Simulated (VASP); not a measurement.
# LaB2Rh3 (P6/mmm) in VASP: single point with PBEsol

Aim: the single point of LaB2Rh3 with PBEsol.

Program: VASP 6.6.1. These are calculated values, not measurements. Logs are shortened: lines on timing, memory, paths and dates and some standing lists are left out, and cuts for length are marked.

## Step 1: The cell of the first run

It takes space group P6/mmm (No. 191, hexagonal). Conventional cell: a = 5.446 Å, b = 5.446 Å, c = 3.117 Å, α = 90.00°, β = 90.00°, γ = 120.00°. Within 4.1 Å of La (site symmetry 6/mmm) lie 2 La at 3.12 Å and 12 Rh at 3.14 Å and 6 B at 3.14 Å. Within 2.9 Å of B (site symmetry -6m2) lie 6 Rh at 2.21 Å. Within 2.9 Å of Rh (site symmetry mmm) lie 4 B at 2.21 Å and 4 Rh at 2.72 Å.

## Step 2: Single point, PBEsol

Input file INCAR:

```
PREC = Accurate
ENCUT = 500
EDIFF = 1E-6
ISMEAR = 0
SIGMA = 0.1
LREAL = F
LASPH = T
NELM = 200
ALGO = Normal
ISIF = 2
LWAVE = F
LCHARG = F
GGA = PS
NBANDS = 40
GGA_COMPAT = F
LMAXMIX = 6
```

Input file KPOINTS:

```
Automatic mesh
0
Gamma
  9 9 12
```

Input file POSCAR:

```
LaB2Rh3
1.0
    5.4464921118      0.0000000000      0.0000000000
   -2.7232460559      4.7168005303      0.0000000000
    0.0000000000      0.0000000000      3.1174070585
La B Rh
1 2 3
Direct
    0.0000000000      0.0000000000      0.0000000000
    0.3333333333      0.6666666667      0.0000000000
    0.6666666667      0.3333333333      0.0000000000
    0.5000000000      0.0000000000      0.5000000000
    0.5000000000      0.5000000000      0.5000000000
    0.0000000000      0.5000000000      0.5000000000
```

Potentials or basis: VASP PAW PBE potentials, release 64 (La, B, Rh_pv).

Started as:

```
> cat potpaw_PBE.64/La/POTCAR potpaw_PBE.64/B/POTCAR potpaw_PBE.64/Rh_pv/POTCAR > POTCAR
> mpirun -np 1 vasp_std > vasp.out
```

OUTCAR:

```text
PREC = Accurate
   ENCUT = 500
   EDIFF = 1E-6
   ISMEAR = 0
   LREAL = F
   LASPH = T
   NELM = 200
   ISIF = 2
   GGA = PS

 ion  position               nearest neighbor table
   1  0.000  0.000  0.000-   5 3.14   6 3.14   5 3.14   6 3.14   6 3.14   6 3.14   5 3.14   5 3.14
                             4 3.14   4 3.14   4 3.14   4 3.14
   2  0.333  0.667  0.000-   4 2.21   4 2.21   6 2.21   6 2.21   5 2.21   5 2.21
   3  0.667  0.333  0.000-   4 2.21   4 2.21   6 2.21   6 2.21   5 2.21   5 2.21
   4  0.500  0.000  0.500-   2 2.21   3 2.21   2 2.21   3 2.21   5 2.72   6 2.72   5 2.72   6 2.72
                             1 3.14   1 3.14   1 3.14   1 3.14
   5  0.500  0.500  0.500-   2 2.21   3 2.21   2 2.21   3 2.21   4 2.72   4 2.72   6 2.72   6 2.72
                             1 3.14   1 3.14   1 3.14   1 3.14
   6  0.000  0.500  0.500-   2 2.21   3 2.21   2 2.21   3 2.21   4 2.72   4 2.72   5 2.72   5 2.72
                             1 3.14   1 3.14   1 3.14   1 3.14

  LATTYP: Found a hexagonal cell.
 ALAT       =     5.4464921118
 C/A-ratio  =     0.5723697004

  Lattice vectors:

 A1 = (   5.4464921118,   0.0000000000,   0.0000000000)
 A2 = (  -2.7232460559,   4.7168005303,   0.0000000000)
 A3 = (   0.0000000000,   0.0000000000,   3.1174070585)

Analysis of symmetry for initial positions (statically):
=====================================================================
 Subroutine PRICEL returns:
 Original cell was already a primitive cell.

 Routine SETGRP: Setting up the symmetry group for a
 hexagonal supercell.

 Subroutine GETGRP returns: Found 24 space group operations
 (whereof 24 operations were pure point group operations)
 out of a pool of 24 trial point group operations.

The static configuration has the point symmetry D_6h.

Analysis of symmetry for dynamics (positions and initial velocities):
=====================================================================
 Subroutine PRICEL returns:
 Original cell was already a primitive cell.

 Routine SETGRP: Setting up the symmetry group for a
 hexagonal supercell.

 Subroutine GETGRP returns: Found 24 space group operations
 (whereof 24 operations were pure point group operations)
 out of a pool of 24 trial point group operations.

The dynamic configuration has the point symmetry D_6h.

 Subroutine INISYM returns: Found 24 space group operations
 (whereof 24 operations are pure point group operations),
 and found     1 'primitive' translations

----------------------------------------------------------------------------------------

                                     Primitive cell

  volume of cell :      80.0862

  direct lattice vectors                    reciprocal lattice vectors
     5.446492112  0.000000000  0.000000000     0.183604415  0.106004059  0.000000000
    -2.723246056  4.716800530  0.000000000     0.000000000  0.212008117  0.000000000
     0.000000000  0.000000000  3.117407058     0.000000000  0.000000000  0.320779411

  length of vectors
     5.446492112  5.446492112  3.117407058     0.212008117  0.212008117  0.320779411

  position of ions in fractional coordinates (direct lattice)
     0.000000000  0.000000000  0.000000000
     0.333333333  0.666666667  0.000000000
     0.666666667  0.333333333  0.000000000
     0.500000000  0.000000000  0.500000000
     0.500000000  0.500000000  0.500000000
     0.000000000  0.500000000  0.500000000

  ion indices of the primitive-cell ions
   primitive index   ion index
                 1           1
                 2           2
                 3           3
                 4           4
                 5           5
                 6           6

----------------------------------------------------------------------------------------

 KPOINTS: Automatic mesh

Automatic generation of k-mesh.
 Grid dimensions read from file:
 generate k-points for:    9    9   12

 Generating k-lattice:

  Cartesian coordinates                     Fractional coordinates (reciprocal lattice)
     0.020400491  0.011778229  0.000000000     0.111111111 -0.000000000  0.000000000
     0.000000000  0.023556457  0.000000000     0.000000000  0.111111111  0.000000000
     0.000000000  0.000000000  0.026731618     0.000000000  0.000000000  0.083333333

  Length of vectors
     0.023556457  0.023556457  0.026731618

  Shift w.r.t. Gamma in fractional coordinates (k-lattice)
     0.000000000  0.000000000  0.000000000

 Subroutine IBZKPT returns following result:
 ===========================================

 Found     84 irreducible k-points:

 Following reciprocal coordinates:
            Coordinates               Weight
  0.000000  0.000000  0.000000      1.000000
  0.111111  0.000000  0.000000      6.000000
  0.222222  0.000000  0.000000      6.000000
  0.333333  0.000000  0.000000      6.000000
  0.444444  0.000000  0.000000      6.000000
  0.111111  0.111111  0.000000      6.000000
[... 16 lines left out ...]
  0.333333  0.222222  0.083333     24.000000
  0.333333  0.333333  0.083333      4.000000
 [... further k-points ...]
   k-points           NKPTS =     84   k-points in BZ     NKDIM =     84   number of bands    NBANDS=     40
   number of dos      NEDOS =    301   number of ions     NIONS =      6
   total plane-waves  NPLWV =  38400
   dimension x,y,z NGX =    40 NGY =   40 NGZ =   24
   dimension x,y,z NGXF=    80 NGYF=   80 NGZF=   48
   ions per type =               1   2   3
   NGX,Y,Z   is equivalent  to a cutoff of  12.21, 12.21, 12.80 a.u.
   NGXF,Y,Z  is equivalent  to a cutoff of  24.42, 24.42, 25.60 a.u.
 SYSTEM =  unknown system
   PREC   = accura    normal or accurate (medium, high low for compatibility)
   ISTART =      0    job   : 0-new  1-cont  2-samecut
   ICHARG =      2    charge: 1-file 2-atom 10-const
   ISPIN  =      1    spin polarized calculation?
   LNONCOLLINEAR =      F non collinear calculations
   LSORBIT =      F    spin-orbit coupling
   LASPH  =      T    aspherical Exc in radial PAW
   ENCUT  =  500.0 eV  36.75 Ry    6.06 a.u.   9.93  9.93  5.68*2*pi/ulx,y,z
   NELM   =    200;   NELMIN=  2; NELMDL= -5     # of ELM steps
   EDIFF  = 0.1E-05   stopping-criterion for ELM
   LREAL  =      F    real-space projection
   EDIFFG = 0.1E-04   stopping-criterion for IOM
   NSW    =      0    number of steps for IOM
   IBRION =     -1    ionic relax: 0-MD 1-quasi-New 2-CG
   NFREE  =      0    steps in history (QN), initial steepest desc. (CG)
   ISIF   =      2    stress and relaxation
   ISYM   =      2    0-nonsym 1-usesym 2-fastsym
   POTIM  = 0.5000    time-step for ionic-motion
   TEBEG  =    0.0;   TEEND  =   0.0 temperature during run
   PSTRESS=    0.0 pullay stress
   NELECT =      62.0000    total number of electrons
   NUPDOWN=      -1.0000    fix difference up-down
   EMIN   =  10.00;   EMAX   =-10.00  energy-range for DOS
   EFERMI =   0.00;   METHOD = LEGACY
   ISMEAR =     0;   SIGMA  =   0.10  broadening in eV -4-tet -1-fermi 0-gaus
   EFERMI_NEDOS =   21; number of points for ismear=-14 and -15
   IALGO  =     38    algorithm
   IMIX   =      4    mixing-type and parameters
     AMIX     =   0.40;   BMIX     =  1.00
     AMIX_MAG =   1.60;   BMIX_MAG =  1.00
  volume/ion in A,a.u.               =      13.35        90.07
  Fermi-wavevector in a.u.,A,eV,Ry     =   1.503209  2.840653 30.744240  2.259638
  Thomas-Fermi vector in A             =   2.614349
   LORBIT       =      0    0 simple, 1 ext, 2 COOP (PROOUT), +10 PAW based schemes
   GGA     = PS    functional components
   LHFCALC =     F    Hartree Fock is set to
   AEXX    =    0.0000 exact exchange contribution
   IVDW    =     0    specifies the selected vdW correction
   LEPSILON=     F    determine dielectric tensor
   LRPA    =     F    only Hartree local field effects (RPA)
 non-spin polarized calculation
 Gauss-broadening in eV      SIGMA  =   0.10
  energy-cutoff  :      500.00
  volume of cell :       80.09
 maximum number of plane-waves:      2061
 NGX is ok and might be reduce to    40
   NGX = 19   NGY = 19   NGZ = 11

 number of electron      61.9999990 magnetization

 Free energy of the ion-electron system (eV)
  ---------------------------------------------------
  ext. energy  EPLUGINS =         0.00000000
  ---------------------------------------------------
  free energy    TOTEN  =       -48.06690576 eV

  energy without entropy =      -48.05627410  energy(sigma->0) =      -48.06158993

 E-fermi :  11.1072     XC(G=0): -12.9836

 val. band max:       11.0917045720   @ k =   0.0000   0.0000   0.0000
 cond. band min:      11.1161263407   @ k =   0.3333   0.3333   0.5000
 fundamental gap:      0.0244217687
 Fermi energy:        11.1071645939

 k-point     1 :       0.0000    0.0000    0.0000
  band No.  band energies     occupation
      1     -35.9740      2.00000
      2     -35.6026      2.00000
      3     -35.6026      2.00000
      4     -35.5038      2.00000
      5     -35.4456      2.00000
      6     -35.4456      2.00000
[... 32 lines left out ...]
     39      14.0514      0.00000
     40      14.2439      0.00000

 k-point     2 :       0.1111    0.0000    0.0000
  band No.  band energies     occupation
      1     -35.9630      2.00000
      2     -35.6088      2.00000
      3     -35.5984      2.00000
      4     -35.5023      2.00000
      5     -35.4472      2.00000
      6     -35.4456      2.00000
[... 32 lines left out ...]
     39      14.0510      0.00000
     40      14.2918      0.00000

 k-point     3 :       0.2222    0.0000    0.0000
  band No.  band energies     occupation
      1     -35.9321      2.00000
      2     -35.6277      2.00000
      3     -35.5873      2.00000
      4     -35.4979      2.00000
      5     -35.4516      2.00000
      6     -35.4456      2.00000
[... 853 lines left out ...]
  band No.  band energies     occupation
      1     -35.8178      2.00000
      2     -35.7225      2.00000
      3     -35.5536      2.00000
      4     -35.4876      2.00000
      5     -35.4743      2.00000
      6     -35.4516      2.00000
[... 32 lines left out ...]
     39      14.2884      0.00000
     40      14.3608      0.00000

 k-point    24 :       0.3333    0.3333    0.0833
  band No.  band energies     occupation
      1     -35.7702      2.00000
      2     -35.7702      2.00000
      3     -35.5490      2.00000
      4     -35.4809      2.00000
      5     -35.4809      2.00000
      6     -35.4516      2.00000
[... 32 lines left out ...]
     39      14.3164      0.00000
     40      14.3164      0.00000

 [... further k-points ...]

------------------------ aborting loop because EDIFF is reached ----------------------------------------

  FORCE on cell =-STRESS in cart. coord.  units (eV):
  Direction    XX          YY          ZZ          XY          YZ          ZX
  --------------------------------------------------------------------------------------
  -------------------------------------------------------------------------------------
  Total       -0.0161266     -0.0161266      0.0341363      0.0000000     -0.0000000      0.0000000
  in kB       -0.3226239     -0.3226239      0.6829182      0.0000000     -0.0000000      0.0000000
  external PRESSURE =       0.0125568 kB  Pullay stress =       0.0000000 kB

 VOLUME and BASIS-vectors are now :
 -----------------------------------------------------------------------------
  energy-cutoff  :      500.00
  volume of cell :       80.09
      direct lattice vectors                 reciprocal lattice vectors
     5.446492112  0.000000000  0.000000000     0.183604415  0.106004059  0.000000000
    -2.723246056  4.716800530  0.000000000     0.000000000  0.212008117  0.000000000
     0.000000000  0.000000000  3.117407058     0.000000000  0.000000000  0.320779411

 POSITION                                       TOTAL-FORCE (eV/Angst)
 -----------------------------------------------------------------------------------
      0.00000      0.00000      0.00000         0.000000      0.000000      0.000000
     -0.00000      3.14453      0.00000         0.000000     -0.000000      0.000000
      2.72325      1.57227      0.00000        -0.000000      0.000000      0.000000
      2.72325      0.00000      1.55870         0.000000      0.000000      0.000000
      1.36162      2.35840      1.55870         0.000000      0.000000      0.000000
     -1.36162      2.35840      1.55870         0.000000      0.000000      0.000000
 -----------------------------------------------------------------------------------
    total drift:                               -0.000000      0.000000     -0.000000

  FREE ENERGIE OF THE ION-ELECTRON SYSTEM (eV)
  ---------------------------------------------------
  free  energy   TOTEN  =       -48.0669057607 eV

  energy  without entropy=      -48.0562741017  energy(sigma->0) =      -48.06158993
```

Run time: 4.8 min. Hardware: 1 thread of Intel Xeon 8481C, shared host; peak memory 0.37 GiB.

What came out:

```
Free energy            : -48.0669 eV
Pressure               : 0.0 GPa
Band gap on the k mesh : zero (bands 31 and 32 overlap by 1.13 eV)
```

Levels at points of the mesh, in eV from the Fermi level:
```
           k point  band 27  band 28  band 29  band 30  band 31  band 32  band 33  band 34  band 35  band 36
(0.00, 0.00, 0.00)    -1.23    -1.23    -0.97    -0.02    -0.02     0.50     0.63     1.17     2.12     2.12
(0.00, 0.00, 0.50)    -1.93    -1.50    -1.50    -1.11    -1.11    -0.46    -0.28    -0.28     0.53     2.81
```

Caveat: the PAW data sets were made with another functional, which shifts forces and pressure a little; spin-orbit coupling is left out, which moves the levels of the heavy elements.

The gap in the log of VASP goes by the Fermi energy; the results here count the filled bands.